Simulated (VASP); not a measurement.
# K3Ba (P1) in VASP: single point with r2SCAN

Aim: the single point of K3Ba with r2SCAN.

Program: VASP 6.6.1. These are calculated values, not measurements. Logs are shortened: lines on timing, memory, paths and dates and some standing lists are left out, and cuts for length are marked.

## (1) The cell of the first run

The typed cell holds 4 atoms: a = 6.605 Å, b = 6.567 Å, c = 6.695 Å, α = 87.33°, β = 87.80°, γ = 91.03°.

## (2) Single point, r2SCAN

Contents of POSCAR:

```
K3Ba
1.0
    6.6031587224     -0.0606006657      0.1282931119
   -0.0606006657      6.5650754610      0.1553580704
    0.1282931119      0.1553580704      6.6915355280
K Ba
3 1
Direct
    0.0230000000      0.5111300000      0.4865300000
    0.4838300000      0.0313900000      0.4844300000
    0.5046100000      0.5198200000      0.0191900000
    0.0141000000      0.9838900000      0.9924700000
```

Contents of INCAR.step1:

```
ALGO = Normal
EDIFF = 1E-4
ENCUT = 520
GGA = PE
ISMEAR = 1
LASPH = True
LCHARG = False
LREAL = False
LWAVE = True
NBANDS = 26
NELM = 80
PREC = Accurate
SIGMA = 0.15
```

Contents of INCAR.step2:

```
ALGO = Normal
EDIFF = 1E-6
ENCUT = 520
ISIF = 2
ISMEAR = 1
ISTART = 1
LASPH = True
LCHARG = True
LELF = True
LMIXTAU = True
LREAL = False
LVHAR = True
LWAVE = False
METAGGA = R2SCAN
NBANDS = 26
NELM = 80
PREC = Accurate
SIGMA = 0.15
```

Contents of KPOINTS:

```
k-points
0
Gamma
  3 3 3
```

Potentials or basis: VASP PAW PBE potentials, release 64 (K_sv, Ba_sv).

Command:

```sh
cat potpaw_PBE.64/K_sv/POTCAR potpaw_PBE.64/Ba_sv/POTCAR > POTCAR
cp INCAR.step1 INCAR
mpirun -np 1 vasp_std > vasp.out
cp INCAR.step2 INCAR
mpirun -np 1 vasp_std > vasp.out
```

OUTCAR:

```text
EDIFF = 1E-6
   ENCUT = 520
   ISIF = 2
   ISMEAR = 1
   ISTART = 1
   LASPH = True
   LREAL = False
   METAGGA = R2SCAN
   NELM = 80
   PREC = Accurate

 ion  position               nearest neighbor table
   1  0.023  0.511  0.487-
   2  0.484  0.031  0.484-
   3  0.505  0.520  0.019-
   4  0.014  0.984  0.992-

  LATTYP: Found a triclinic cell.
 ALAT       =     6.6945681694
 B/A-ratio  =     1.3677529505
 C/A-ratio  =     3.0177574512
 COS(alpha) =     0.0048877511
 COS(beta)  =     0.6805429295
 COS(gamma) =     0.6976550108

  Lattice vectors:

 A1 = (  -0.1282931119,  -0.1553580704,  -6.6915355280)
 A2 = (  -0.1888937776,   6.4097173906,  -6.5361774576)
 A3 = (   6.4677738300, -13.5014677285, -13.5654940849)

Analysis of symmetry for initial positions (statically):
=====================================================================
 Subroutine PRICEL returns:
 Original cell was already a primitive cell.

 Routine SETGRP: Setting up the symmetry group for a
 triclinic supercell.

 Subroutine GETGRP returns: Found  1 space group operations
 (whereof  1 operations were pure point group operations)
 out of a pool of  2 trial point group operations.

The static configuration has the point symmetry C_1 .

Analysis of symmetry for dynamics (positions and initial velocities):
=====================================================================
 Subroutine PRICEL returns:
 Original cell was already a primitive cell.

 Routine SETGRP: Setting up the symmetry group for a
 triclinic supercell.

 Subroutine GETGRP returns: Found  1 space group operations
 (whereof  1 operations were pure point group operations)
 out of a pool of  2 trial point group operations.

The dynamic configuration has the point symmetry C_1 .

 Subroutine INISYM returns: Found  1 space group operations
 (whereof  1 operations are pure point group operations),
 and found     1 'primitive' translations

----------------------------------------------------------------------------------------

                                     Primitive cell

  volume of cell :     289.7852

  direct lattice vectors                    reciprocal lattice vectors
     6.603158722 -0.060600666  0.128293112     0.151513247  0.001468132 -0.002938966
    -0.060600666  6.565075461  0.155358070     0.001468132  0.152419133 -0.003566878
     0.128293112  0.155358070  6.691535528    -0.002938966 -0.003566878  0.149581690

  length of vectors
     6.604682935  6.567193037  6.694568169     0.151548860  0.152467932  0.149653072

  position of ions in fractional coordinates (direct lattice)
     0.023000000  0.511130000  0.486530000
     0.483830000  0.031390000  0.484430000
     0.504610000  0.519820000  0.019190000
     0.014100000  0.983890000  0.992470000

  ion indices of the primitive-cell ions
   primitive index   ion index
                 1           1
                 2           2
                 3           3
                 4           4

----------------------------------------------------------------------------------------

 KPOINTS: k-points

Automatic generation of k-mesh.
 Grid dimensions read from file:
 generate k-points for:    3    3    3

 Generating k-lattice:

  Cartesian coordinates                     Fractional coordinates (reciprocal lattice)
     0.050504416  0.000489377 -0.000979655     0.333333333 -0.000000000  0.000000000
     0.000489377  0.050806378 -0.001188959     0.000000000  0.333333333 -0.000000000
    -0.000979655 -0.001188959  0.049860563     0.000000000 -0.000000000  0.333333333

  Length of vectors
     0.050516287  0.050822644  0.049884357

  Shift w.r.t. Gamma in fractional coordinates (k-lattice)
     0.000000000  0.000000000  0.000000000

 Subroutine IBZKPT returns following result:
 ===========================================

 Found     14 irreducible k-points:

 Following reciprocal coordinates:
            Coordinates               Weight
  0.000000  0.000000  0.000000      1.000000
  0.333333 -0.000000  0.000000      2.000000
  0.000000  0.333333  0.000000      2.000000
  0.333333  0.333333  0.000000      2.000000
 -0.333333  0.333333  0.000000      2.000000
 -0.000000  0.000000  0.333333      2.000000
  0.333333 -0.000000  0.333333      2.000000
 -0.333333  0.000000  0.333333      2.000000
 -0.000000  0.333333  0.333333      2.000000
  0.333333  0.333333  0.333333      2.000000
 -0.333333  0.333333  0.333333      2.000000
 -0.000000 -0.333333  0.333333      2.000000
  0.333333 -0.333333  0.333333      2.000000
 -0.333333 -0.333333  0.333333      2.000000
   k-points           NKPTS =     14   k-points in BZ     NKDIM =     14   number of bands    NBANDS=     26
   number of dos      NEDOS =    301   number of ions     NIONS =      4
   total plane-waves  NPLWV = 125000
   dimension x,y,z NGX =    50 NGY =   50 NGZ =   50
   dimension x,y,z NGXF=   100 NGYF=  100 NGZF=  100
   ions per type =               3   1
   NGX,Y,Z   is equivalent  to a cutoff of  12.59, 12.66, 12.42 a.u.
   NGXF,Y,Z  is equivalent  to a cutoff of  25.17, 25.31, 24.83 a.u.
 SYSTEM =  unknown system
   PREC   = accura    normal or accurate (medium, high low for compatibility)
   ISTART =      1    job   : 0-new  1-cont  2-samecut
   ICHARG =      0    charge: 1-file 2-atom 10-const
   ISPIN  =      1    spin polarized calculation?
   LNONCOLLINEAR =      F non collinear calculations
   LSORBIT =      F    spin-orbit coupling
   LASPH  =      T    aspherical Exc in radial PAW
   ENCUT  =  520.0 eV  38.22 Ry    6.18 a.u.  12.28 12.21 12.45*2*pi/ulx,y,z
   NELM   =     80;   NELMIN=  2; NELMDL=  0     # of ELM steps
   EDIFF  = 0.1E-05   stopping-criterion for ELM
   LREAL  =      F    real-space projection
   EDIFFG = 0.1E-04   stopping-criterion for IOM
   NSW    =      0    number of steps for IOM
   IBRION =     -1    ionic relax: 0-MD 1-quasi-New 2-CG
   NFREE  =      0    steps in history (QN), initial steepest desc. (CG)
   ISIF   =      2    stress and relaxation
   ISYM   =      2    0-nonsym 1-usesym 2-fastsym
   POTIM  = 0.5000    time-step for ionic-motion
   TEBEG  =    0.0;   TEEND  =   0.0 temperature during run
   PSTRESS=    0.0 pullay stress
   NELECT =      37.0000    total number of electrons
   NUPDOWN=      -1.0000    fix difference up-down
   EMIN   =  10.00;   EMAX   =-10.00  energy-range for DOS
   EFERMI =   0.00;   METHOD = LEGACY
   ISMEAR =     1;   SIGMA  =   0.15  broadening in eV -4-tet -1-fermi 0-gaus
   EFERMI_NEDOS =   21; number of points for ismear=-14 and -15
   IALGO  =     38    algorithm
   IMIX   =      4    mixing-type and parameters
     AMIX     =   0.40;   BMIX     =  1.00
     AMIX_MAG =   1.60;   BMIX_MAG =  1.00
  volume/ion in A,a.u.               =      72.45       488.89
  Fermi-wavevector in a.u.,A,eV,Ry     =   0.824360  1.557814  9.246093  0.679569
  Thomas-Fermi vector in A             =   1.936031
   LORBIT       =      0    0 simple, 1 ext, 2 COOP (PROOUT), +10 PAW based schemes
   METAGGA = R2SCAN    functional components
   LHFCALC =     F    Hartree Fock is set to
   AEXX    =    0.0000 exact exchange contribution
   IVDW    =     0    specifies the selected vdW correction
   LEPSILON=     F    determine dielectric tensor
   LRPA    =     F    only Hartree local field effects (RPA)
 non-spin polarized calculation
 Methfessel and Paxton  Order N= 1 SIGMA  =   0.15
  energy-cutoff  :      520.00
  volume of cell :      289.79
 maximum number of plane-waves:      7828
 NGX is ok and might be reduce to    50
   NGX = 25   NGY = 25   NGZ = 25

 number of electron      37.0000000 magnetization

 Free energy of the ion-electron system (eV)
  ---------------------------------------------------
  ext. energy  EPLUGINS =         0.00000000
  ---------------------------------------------------
  free energy    TOTEN  =       -43.85947130 eV

  energy without entropy =      -43.84524969  energy(sigma->0) =      -43.85473076

 E-fermi :   0.1989     XC(G=0):  -6.3467

 val. band max:        0.1915738320   @ k =  -0.3333  -0.3333   0.3333
 cond. band min:       0.2049158264   @ k =  -0.3333   0.3333   0.3333
 fundamental gap:      0.0133419944
 Fermi energy:         0.1989024510

 k-point     1 :       0.0000    0.0000    0.0000
  band No.  band energies     occupation
      1     -33.0448      2.00000
      2     -33.0402      2.00000
      3     -33.0352      2.00000
      4     -30.8022      2.00000
      5     -15.7996      2.00000
      6     -15.7911      2.00000
[... 18 lines left out ...]
     25       1.7751     -0.00000
     26       1.8304     -0.00000

 k-point     2 :       0.3333   -0.0000    0.0000
  band No.  band energies     occupation
      1     -33.0445      2.00000
      2     -33.0402      2.00000
      3     -33.0356      2.00000
      4     -30.8022      2.00000
      5     -15.7936      2.00000
      6     -15.7790      2.00000
[... 18 lines left out ...]
     25       2.1379     -0.00000
     26       2.3914     -0.00000

 k-point     3 :       0.0000    0.3333    0.0000
  band No.  band energies     occupation
      1     -33.0439      2.00000
      2     -33.0410      2.00000
      3     -33.0354      2.00000
      4     -30.8022      2.00000
      5     -15.7916      2.00000
      6     -15.7782      2.00000
[... 18 lines left out ...]
     25       2.1092     -0.00000
     26       2.4040     -0.00000

 k-point     4 :       0.3333    0.3333    0.0000
  band No.  band energies     occupation
      1     -33.0437      2.00000
      2     -33.0408      2.00000
      3     -33.0357      2.00000
      4     -30.8022      2.00000
      5     -15.7919      2.00000
      6     -15.7742      2.00000
[... 18 lines left out ...]
     25       2.2531     -0.00000
     26       2.4270     -0.00000

 k-point     5 :      -0.3333    0.3333    0.0000
  band No.  band energies     occupation
      1     -33.0437      2.00000
      2     -33.0408      2.00000
      3     -33.0357      2.00000
      4     -30.8022      2.00000
      5     -15.7922      2.00000
      6     -15.7766      2.00000
[... 18 lines left out ...]
     25       2.2580     -0.00000
     26       2.4179     -0.00000

 k-point     6 :      -0.0000    0.0000    0.3333
  band No.  band energies     occupation
      1     -33.0443      2.00000
      2     -33.0406      2.00000
      3     -33.0354      2.00000
      4     -30.8022      2.00000
      5     -15.7888      2.00000
      6     -15.7827      2.00000
[... 18 lines left out ...]
     25       2.1238     -0.00000
     26       2.3630     -0.00000

 k-point     7 :       0.3333   -0.0000    0.3333
  band No.  band energies     occupation
      1     -33.0440      2.00000
      2     -33.0406      2.00000
      3     -33.0356      2.00000
      4     -30.8022      2.00000
      5     -15.7917      2.00000
      6     -15.7786      2.00000
[... 18 lines left out ...]
     25       2.2467     -0.00000
     26       2.5156     -0.00000

 k-point     8 :      -0.3333    0.0000    0.3333
  band No.  band energies     occupation
      1     -33.0439      2.00000
      2     -33.0406      2.00000
      3     -33.0357      2.00000
      4     -30.8022      2.00000
      5     -15.7875      2.00000
      6     -15.7747      2.00000
[... 18 lines left out ...]
     25       2.2505     -0.00000
     26       2.5310     -0.00000

 k-point     9 :      -0.0000    0.3333    0.3333
  band No.  band energies     occupation
      1     -33.0438      2.00000
      2     -33.0408      2.00000
      3     -33.0356      2.00000
      4     -30.8022      2.00000
      5     -15.7958      2.00000
      6     -15.7756      2.00000
[... 18 lines left out ...]
     25       2.2524     -0.00000
     26       2.4906     -0.00000

 k-point    10 :       0.3333    0.3333    0.3333
  band No.  band energies     occupation
      1     -33.0437      2.00000
      2     -33.0408      2.00000
      3     -33.0357      2.00000
      4     -30.8022      2.00000
      5     -15.8053      2.00000
      6     -15.7837      2.00000
[... 18 lines left out ...]
     25       2.1407     -0.00000
     26       2.2066     -0.00000

 k-point    11 :      -0.3333    0.3333    0.3333
  band No.  band energies     occupation
      1     -33.0437      2.00000
      2     -33.0408      2.00000
      3     -33.0358      2.00000
      4     -30.8022      2.00000
      5     -15.8038      2.00000
      6     -15.7816      2.00000
[... 18 lines left out ...]
     25       2.1548     -0.00000
     26       2.2125     -0.00000

 k-point    12 :      -0.0000   -0.3333    0.3333
  band No.  band energies     occupation
      1     -33.0436      2.00000
      2     -33.0410      2.00000
      3     -33.0356      2.00000
      4     -30.8022      2.00000
      5     -15.7895      2.00000
      6     -15.7727      2.00000
[... 18 lines left out ...]
     25       2.2441     -0.00000
     26       2.5079     -0.00000

 k-point    13 :       0.3333   -0.3333    0.3333
  band No.  band energies     occupation
      1     -33.0435      2.00000
      2     -33.0410      2.00000
      3     -33.0357      2.00000
      4     -30.8022      2.00000
      5     -15.8021      2.00000
      6     -15.7803      2.00000
[... 18 lines left out ...]
     25       2.1541     -0.00000
     26       2.2225     -0.00000

 k-point    14 :      -0.3333   -0.3333    0.3333
  band No.  band energies     occupation
      1     -33.0435      2.00000
      2     -33.0410      2.00000
      3     -33.0358      2.00000
      4     -30.8022      2.00000
      5     -15.7976      2.00000
      6     -15.7782      2.00000
[... 18 lines left out ...]
     25       2.1862     -0.00000
     26       2.2431     -0.00000

------------------------ aborting loop because EDIFF is reached ----------------------------------------

  FORCE on cell =-STRESS in cart. coord.  units (eV):
  Direction    XX          YY          ZZ          XY          YZ          ZX
  --------------------------------------------------------------------------------------
  -------------------------------------------------------------------------------------
  Total        0.4881173      0.4570501      0.4737165      0.0473659     -0.1935482     -0.1435442
  in kB        2.6987243      2.5269588      2.6191049      0.2618788     -1.0700978     -0.7936338
  external PRESSURE =       2.6149294 kB  Pullay stress =       0.0000000 kB

 VOLUME and BASIS-vectors are now :
 -----------------------------------------------------------------------------
  energy-cutoff  :      520.00
  volume of cell :      289.79
      direct lattice vectors                 reciprocal lattice vectors
     6.603158722 -0.060600666  0.128293112     0.151513247  0.001468132 -0.002938966
    -0.060600666  6.565075461  0.155358070     0.001468132  0.152419133 -0.003566878
     0.128293112  0.155358070  6.691535528    -0.002938966 -0.003566878  0.149581690

 POSITION                                       TOTAL-FORCE (eV/Angst)
 -----------------------------------------------------------------------------------
      0.18332      3.42980      3.33799        -0.105273     -0.055706      0.100510
      3.25505      0.25202      3.30853         0.161936     -0.044787      0.069319
      3.30298      3.38506      0.27391         0.062283     -0.090511     -0.120516
      0.16081      6.61265      6.79581        -0.118946      0.191004     -0.049313
 -----------------------------------------------------------------------------------
    total drift:                               -0.000188     -0.000279     -0.000346

  FREE ENERGIE OF THE ION-ELECTRON SYSTEM (eV)
  ---------------------------------------------------
  free  energy   TOTEN  =       -43.8594712994 eV

  energy  without entropy=      -43.8452496875  energy(sigma->0) =      -43.85473076
```

Run time: 3.8 min. Hardware: 1 thread of Intel Xeon Platinum 8559C (Emerald Rapids), shared host; peak memory 0.43 GiB.

What came out:

| Property | Result |
| --- | --- |
| Free energy | -43.8595 eV |
| Pressure | 0.3 GPa |
| Largest force | 0.230 eV/Å |

Forces in eV/Å, atoms in the order of the input:
```
K   -0.105 -0.056  0.101
K    0.162 -0.045  0.069
K    0.062 -0.091 -0.121
Ba  -0.119  0.191 -0.049
```

Stress tensor (GPa, compression positive):
```
 0.27  0.03 -0.08
 0.03  0.25 -0.11
-0.08 -0.11  0.26
```

Caveat: the PAW data sets were made with another functional, which shifts forces and pressure a little; spin-orbit coupling is left out, which moves the levels of the heavy elements.
